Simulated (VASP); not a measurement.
# ScPd (Pm-3m) in VASP: relaxation of cell and atoms with PBEsol

Aim: the relaxation of cell and atoms of ScPd with PBEsol.

Program: VASP 6.6.1. These are calculated values, not measurements. Logs are shortened: lines on timing, memory, paths and dates and some standing lists are left out, and cuts for length are marked.

### Step 1. The cell of the first run

It takes space group Pm-3m (No. 221, cubic). The conventional cell has a = 3.283 Å, b = 3.283 Å, c = 3.283 Å, α = 90.00°, β = 90.00°, γ = 90.00°. Sc (site symmetry m-3m) has 8 Pd at 2.84 Å and 6 Sc at 3.28 Å within 3.7 Å. Within 3.7 Å of Pd (site symmetry m-3m) lie 8 Sc at 2.84 Å and 6 Pd at 3.28 Å.

### Step 2. Relaxation of cell and atoms, PBEsol

INCAR reads:

```
SYSTEM = ScPd
PREC = Accurate ; ENCUT = 600
EDIFF = 1E-6 ; ISMEAR = -1
SIGMA = 0.1 ; LREAL = .False.
LASPH = .True. ; NELM = 100
ALGO = Normal ; ISIF = 3
LWAVE = .False. ; LCHARG = .False.
GGA = PS ; IBRION = 2
NSW = 100 ; EDIFFG = -0.002
```

KPOINTS reads:

```
Automatic mesh
0
Gamma
  14 14 14
  0 0 0
```

POSCAR reads:

```
ScPd
1.0
    3.2830000000      0.0000000000      0.0000000000
    0.0000000000      3.2830000000      0.0000000000
    0.0000000000      0.0000000000      3.2830000000
Sc Pd
1 1
Direct
    0.5000000000      0.5000000000      0.5000000000
    0.0000000000      0.0000000000      0.0000000000
```

Potentials or basis: VASP PAW PBE potentials, release 64 (Sc_sv, Pd).

On the command line:

```console
> cat potpaw_PBE.64/Sc_sv/POTCAR potpaw_PBE.64/Pd/POTCAR > POTCAR
> mpirun -np 1 vasp_std > vasp.out
```

OUTCAR:

```text
SYSTEM = ScPd
   PREC = Accurate
   ENCUT = 600
   EDIFF = 1E-6
   ISMEAR = -1
   LREAL = .False.
   LASPH = .True.
   NELM = 100
   ISIF = 3
   GGA = PS
   IBRION = 2
   NSW = 100
   EDIFFG = -0.002

 ion  position               nearest neighbor table
   1  0.500  0.500  0.500-   2 2.84   2 2.84   2 2.84   2 2.84   2 2.84   2 2.84   2 2.84   2 2.84

   2  0.000  0.000  0.000-   1 2.84   1 2.84   1 2.84   1 2.84   1 2.84   1 2.84   1 2.84   1 2.84

  LATTYP: Found a simple cubic cell.
 ALAT       =     3.2830000000

  Lattice vectors:

 A1 = (   3.2830000000,   0.0000000000,   0.0000000000)
 A2 = (   0.0000000000,   3.2830000000,   0.0000000000)
 A3 = (   0.0000000000,   0.0000000000,   3.2830000000)

Analysis of symmetry for initial positions (statically):
=====================================================================
 Subroutine PRICEL returns:
 Original cell was already a primitive cell.

 Routine SETGRP: Setting up the symmetry group for a
 simple cubic supercell.

 Subroutine GETGRP returns: Found 48 space group operations
 (whereof 48 operations were pure point group operations)
 out of a pool of 48 trial point group operations.

The static configuration has the point symmetry O_h .

Analysis of symmetry for dynamics (positions and initial velocities):
=====================================================================
 Subroutine PRICEL returns:
 Original cell was already a primitive cell.

 Routine SETGRP: Setting up the symmetry group for a
 simple cubic supercell.

 Subroutine GETGRP returns: Found 48 space group operations
 (whereof 48 operations were pure point group operations)
 out of a pool of 48 trial point group operations.

The dynamic configuration has the point symmetry O_h .

 Subroutine INISYM returns: Found 48 space group operations
 (whereof 48 operations are pure point group operations),
 and found     1 'primitive' translations

----------------------------------------------------------------------------------------

                                     Primitive cell

  volume of cell :      35.3845

  direct lattice vectors                    reciprocal lattice vectors
     3.283000000  0.000000000  0.000000000     0.304599452  0.000000000  0.000000000
     0.000000000  3.283000000  0.000000000     0.000000000  0.304599452  0.000000000
     0.000000000  0.000000000  3.283000000     0.000000000  0.000000000  0.304599452

  length of vectors
     3.283000000  3.283000000  3.283000000     0.304599452  0.304599452  0.304599452

  position of ions in fractional coordinates (direct lattice)
     0.500000000  0.500000000  0.500000000
     0.000000000  0.000000000  0.000000000

  ion indices of the primitive-cell ions
   primitive index   ion index
                 1           1
                 2           2

----------------------------------------------------------------------------------------

 KPOINTS: Automatic mesh

Automatic generation of k-mesh.
 Grid dimensions read from file:
 generate k-points for:   14   14   14

 Generating k-lattice:

  Cartesian coordinates                     Fractional coordinates (reciprocal lattice)
     0.021757104  0.000000000  0.000000000     0.071428571  0.000000000  0.000000000
     0.000000000  0.021757104  0.000000000     0.000000000  0.071428571  0.000000000
     0.000000000  0.000000000  0.021757104     0.000000000  0.000000000  0.071428571

  Length of vectors
     0.021757104  0.021757104  0.021757104

  Shift w.r.t. Gamma in fractional coordinates (k-lattice)
     0.000000000  0.000000000  0.000000000

 Subroutine IBZKPT returns following result:
 ===========================================

 Found    120 irreducible k-points:

 Following reciprocal coordinates:
            Coordinates               Weight
  0.000000  0.000000  0.000000      1.000000
  0.071429  0.000000  0.000000      6.000000
  0.142857  0.000000  0.000000      6.000000
  0.214286  0.000000  0.000000      6.000000
  0.285714  0.000000  0.000000      6.000000
  0.357143  0.000000  0.000000      6.000000
[... 16 lines left out ...]
  0.285714  0.214286  0.000000     24.000000
  0.357143  0.214286  0.000000     24.000000
 [... further k-points ...]
   k-points           NKPTS =    120   k-points in BZ     NKDIM =    120   number of bands    NBANDS=     14
   number of dos      NEDOS =    301   number of ions     NIONS =      2
   total plane-waves  NPLWV =  21952
   dimension x,y,z NGX =    28 NGY =   28 NGZ =   28
   dimension x,y,z NGXF=    56 NGYF=   56 NGZF=   56
   ions per type =               1   1
   NGX,Y,Z   is equivalent  to a cutoff of  14.18, 14.18, 14.18 a.u.
   NGXF,Y,Z  is equivalent  to a cutoff of  28.36, 28.36, 28.36 a.u.
 SYSTEM =  ScPd
   PREC   = accura    normal or accurate (medium, high low for compatibility)
   ISTART =      0    job   : 0-new  1-cont  2-samecut
   ICHARG =      2    charge: 1-file 2-atom 10-const
   ISPIN  =      1    spin polarized calculation?
   LNONCOLLINEAR =      F non collinear calculations
   LSORBIT =      F    spin-orbit coupling
   LASPH  =      T    aspherical Exc in radial PAW
   ENCUT  =  600.0 eV  44.10 Ry    6.64 a.u.   6.56  6.56  6.56*2*pi/ulx,y,z
   NELM   =    100;   NELMIN=  2; NELMDL= -5     # of ELM steps
   EDIFF  = 0.1E-05   stopping-criterion for ELM
   LREAL  =      F    real-space projection
   EDIFFG = -.2E-02   stopping-criterion for IOM
   NSW    =    100    number of steps for IOM
   IBRION =      2    ionic relax: 0-MD 1-quasi-New 2-CG
   NFREE  =      1    steps in history (QN), initial steepest desc. (CG)
   ISIF   =      3    stress and relaxation
   ISYM   =      2    0-nonsym 1-usesym 2-fastsym
   POTIM  = 0.5000    time-step for ionic-motion
   TEBEG  =    0.0;   TEEND  =   0.0 temperature during run
   PSTRESS=    0.0 pullay stress
   NELECT =      21.0000    total number of electrons
   NUPDOWN=      -1.0000    fix difference up-down
   EMIN   =  10.00;   EMAX   =-10.00  energy-range for DOS
   EFERMI =   0.00;   METHOD = LEGACY
   ISMEAR =    -1;   SIGMA  =   0.10  broadening in eV -4-tet -1-fermi 0-gaus
   EFERMI_NEDOS =   21; number of points for ismear=-14 and -15
   IALGO  =     38    algorithm
   IMIX   =      4    mixing-type and parameters
     AMIX     =   0.40;   BMIX     =  1.00
     AMIX_MAG =   1.60;   BMIX_MAG =  1.00
  volume/ion in A,a.u.               =      17.69       119.39
  Fermi-wavevector in a.u.,A,eV,Ry     =   1.375763  2.599816 25.752082  1.892725
  Thomas-Fermi vector in A             =   2.501069
   LORBIT       =      0    0 simple, 1 ext, 2 COOP (PROOUT), +10 PAW based schemes
   GGA     = PS    functional components
   LHFCALC =     F    Hartree Fock is set to
   AEXX    =    0.0000 exact exchange contribution
   IVDW    =     0    specifies the selected vdW correction
   LEPSILON=     F    determine dielectric tensor
   LRPA    =     F    only Hartree local field effects (RPA)
 conjugate gradient relaxation of ions
 non-spin polarized calculation
  energy-cutoff  :      600.00
  volume of cell :       35.38
 maximum number of plane-waves:      1208
 NGX is ok and might be reduce to    28
   NGX = 13   NGY = 13   NGZ = 13

--------------------------------------- Ionic step        1  -------------------------------------------

 number of electron      21.0000004 magnetization

 Free energy of the ion-electron system (eV)
  ---------------------------------------------------
  ext. energy  EPLUGINS =         0.00000000
  ---------------------------------------------------
  free energy    TOTEN  =       -14.37117366 eV

  energy without entropy =      -14.32937383  energy(sigma->0) =      -14.35027375

------------------------ aborting loop because EDIFF is reached ----------------------------------------

  FORCE on cell =-STRESS in cart. coord.  units (eV):
  Direction    XX          YY          ZZ          XY          YZ          ZX
  --------------------------------------------------------------------------------------
  -------------------------------------------------------------------------------------
  Total       -0.3562998     -0.3562998     -0.3562998     -0.0000000      0.0000000     -0.0000000
  in kB      -16.1329379    -16.1329379    -16.1329379     -0.0000000      0.0000000     -0.0000000
  external PRESSURE =     -16.1329379 kB  Pullay stress =       0.0000000 kB
[... 89 lines left out ...]
  FREE ENERGIE OF THE ION-ELECTRON SYSTEM (eV)
  ---------------------------------------------------
  free  energy   TOTEN  =       -14.3735839978 eV

  energy  without entropy=      -14.3321448168  energy(sigma->0) =      -14.35286441

[... ionic steps 4 to 11 ...]

--------------------------------------- Ionic step       12  -------------------------------------------

 number of electron      21.0000005 magnetization

------------------------ aborting loop because EDIFF is reached ----------------------------------------
[... 67 lines left out ...]
--------------------------------------- Ionic step       14  -------------------------------------------

 number of electron      21.0000005 magnetization

 Free energy of the ion-electron system (eV)
  ---------------------------------------------------
  ext. energy  EPLUGINS =         0.00000000
  ---------------------------------------------------
  free energy    TOTEN  =       -14.37358376 eV

  energy without entropy =      -14.33214693  energy(sigma->0) =      -14.35286535

 E-fermi :   7.4581     XC(G=0): -11.9345

 val. band max:        7.4501979600   @ k =   0.5000   0.0000   0.0000
 cond. band min:       7.5084173043   @ k =   0.4286   0.3571   0.1429
 fundamental gap:      0.0582193443
 Fermi energy:         7.4580583977

 k-point     1 :       0.0000    0.0000    0.0000
  band No.  band energies     occupation
      1     -42.1428      2.00000
      2     -20.7591      2.00000
      3     -20.7591      2.00000
      4     -20.7591      2.00000
      5       0.5796      2.00000
      6       2.6570      2.00000
      7       2.6570      2.00000
      8       4.5409      2.00000
      9       4.5409      2.00000
     10       4.5409      2.00000
     11       8.6290      0.00002
     12       8.6290      0.00002
     13      10.7811      0.00000
     14      10.7811      0.00000
[... 377 lines left out ...]
      1     -42.1171      2.00000
      2     -20.9368      2.00000
      3     -20.8314      2.00000
      4     -20.7394      2.00000
      5       2.6482      2.00000
      6       3.2478      2.00000
      7       3.8352      2.00000
      8       4.0851      2.00000
      9       4.4196      2.00000
     10       4.7102      2.00000
     11       7.7322      0.12110
     12       8.2782      0.00055
     13       8.9442      0.00000
     14       9.5060      0.00000

 [... further k-points ...]

------------------------ aborting loop because EDIFF is reached ----------------------------------------

  FORCE on cell =-STRESS in cart. coord.  units (eV):
  Direction    XX          YY          ZZ          XY          YZ          ZX
  --------------------------------------------------------------------------------------
  -------------------------------------------------------------------------------------
  Total       -0.0029863     -0.0029863     -0.0029863      0.0000000     -0.0000000     -0.0000000
  in kB       -0.1370179     -0.1370179     -0.1370179      0.0000000     -0.0000000     -0.0000000
  external PRESSURE =      -0.1370179 kB  Pullay stress =       0.0000000 kB
[... 17 lines left out ...]
  FREE ENERGIE OF THE ION-ELECTRON SYSTEM (eV)
  ---------------------------------------------------
  free  energy   TOTEN  =       -14.3735837575 eV

  energy  without entropy=      -14.3321469344  energy(sigma->0) =      -14.35286535

 reached required accuracy - stopping structural energy minimisation
```

Run time: 6.7 min. Hardware: 1 thread of Intel Xeon Platinum 8375C at 2.90GHz (Ice Lake), shared host; peak memory 0.23 GiB.

What came out:

* Free energy: -14.3736 eV
* Relaxed volume: 17.46 Å³/atom
* Relaxed cell: a = 3.269 Å, b = 3.269 Å, c = 3.269 Å, α = 90.00°, β = 90.00°, γ = 90.00°
* Space group after relaxing (to 0.1 Å): Pm-3m (No. 221)
* Energy gained by relaxing: 1.2 meV/atom
* Ionic steps: 14
* Pressure after relaxing: 0.0 GPa
* Band gap on the k mesh: zero (an odd number of electrons rules out a gap without spin polarisation)

The path:
| step | energy change (eV) | largest force (eV/Å) | pressure (GPa) | volume (Å³) |
| --- | --- | --- | --- | --- |
| 1 | 0.0000 | 0.0000 | -1.61 | 35.38 |
| 2 | -0.0003 | 0.0000 | 1.62 | 34.48 |
| 3 | -0.0024 | 0.0000 | 0.04 | 34.91 |
| 4 | -0.0024 | 0.0000 | -0.03 | 34.92 |
| 5 | -0.0024 | 0.0000 | -0.03 | 34.92 |
| 6 | -0.0024 | 0.0000 | -0.03 | 34.92 |
| 7 | -0.0024 | 0.0000 | -0.03 | 34.92 |
| 8 | -0.0024 | 0.0000 | -0.03 | 34.92 |
| 9 | -0.0024 | 0.0000 | -0.03 | 34.92 |
| 10 | -0.0024 | 0.0000 | -0.03 | 34.92 |
| 11 | -0.0024 | 0.0000 | -0.03 | 34.92 |
| 12 | -0.0024 | 0.0000 | -0.03 | 34.92 |
| 13 | -0.0024 | 0.0000 | -0.03 | 34.92 |
| 14 | -0.0024 | 0.0000 | -0.01 | 34.92 |

Final structure:
```
CELL_PARAMETERS angstrom
3.26854 0.00000 0.00000
0.00000 3.26854 0.00000
0.00000 0.00000 3.26854
ATOMIC_POSITIONS crystal
Sc 0.50000 0.50000 0.50000
Pd 0.00000 0.00000 0.00000
```

Levels at points of the mesh, in eV from the Fermi level:
```csv
k point,band 6,band 7,band 8,band 9,band 10,band 11,band 12,band 13,band 14
"(0.00, 0.00, 0.00)",-4.80,-4.80,-2.92,-2.92,-2.92,1.17,1.17,3.32,3.32
"(0.50, 0.00, 0.00)",-4.06,-3.21,-3.21,-3.09,-2.63,-0.73,-0.01,1.33,1.33
"(0.50, 0.50, 0.00)",-4.73,-3.72,-3.72,-2.02,-0.58,0.61,0.61,1.66,3.16
"(0.50, 0.50, 0.50)",-4.06,-4.06,-1.98,-1.98,-1.18,-1.18,-1.18,3.73,3.73
```

Caveat: the PAW data sets were made with another functional, which shifts forces and pressure a little.

The gap in the log of VASP goes by the Fermi energy; the results here count the filled bands.